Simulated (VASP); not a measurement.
# CaMg under changes of volume

One of the cells (33.412 Å³/atom); the others are scaled copies at fixed shape and fractional positions:

```
Ca Mg
1.0
     3.69241    0.00000    0.00000
    -1.84621    3.19772    0.00000
     0.00000    0.00000    5.65953
Ca Mg
1 1
Direct
  0.00000 0.00000 0.50000
  0.66667 0.33333 0.00000
```

The cell comes from a database or a generator and needn't be the stable form of this composition.

```yaml
Program: VASP 6.6.1
Functional: r2SCAN
Potentials_or_basis: VASP PAW PBE potentials, release 64 (Ca_sv, Mg)
Cutoff: 520 eV
k_mesh: 8 × 8 × 5
Occupations: fermi-dirac, width 0.05 eV
Spin: no spin polarisation
```

| volume (Å³/atom) | energy over the lowest point (meV/atom) | pressure (GPa) |
| --- | --- | --- |
| 30.791 | ? | ? |
| 31.447 | 5.59 | 1.2 |
| 32.102 | 1.65 | 0.7 |
| 33.412 | 0.00 | -0.3 |
| 34.067 | 1.94 | -0.7 |
| 34.722 | 5.51 | -1.1 |

**Question.** What does the run at 30.791 Å³/atom give?

**Answer.** Energy over the lowest point 11.88 meV/atom; pressure 1.8 GPa.

Worked out: A Birch-Murnaghan fit of order 3 (a polynomial in V^(-2/3)) to the other rows has its minimum at 33.03 Å³/atom with B0 = V·E''(V) = 23 GPa and B' = 3.5 at fixed shape and positions, which overstates the stiffness. It gives 11.88 meV/atom at 30.791 Å³/atom, against the run's 11.88, and -dE/dV = 1.8 GPa, against 1.8.

Energies are extrapolated to zero smearing.

Caveats: the PAW data sets were made with another functional, which shifts forces and pressure a little.

Run times: 6 timed runs behind this (r2SCAN equation of state; inputs of 2 atoms) took 60 s to 2.4 min of wall time each (median 74 s), on one MPI rank of Intel Xeon Platinum 8488C (Sapphire Rapids). Launch command: `mpirun -np 1 vasp_std > vasp.out`. The hosts were shared with other jobs, which can slow a run.
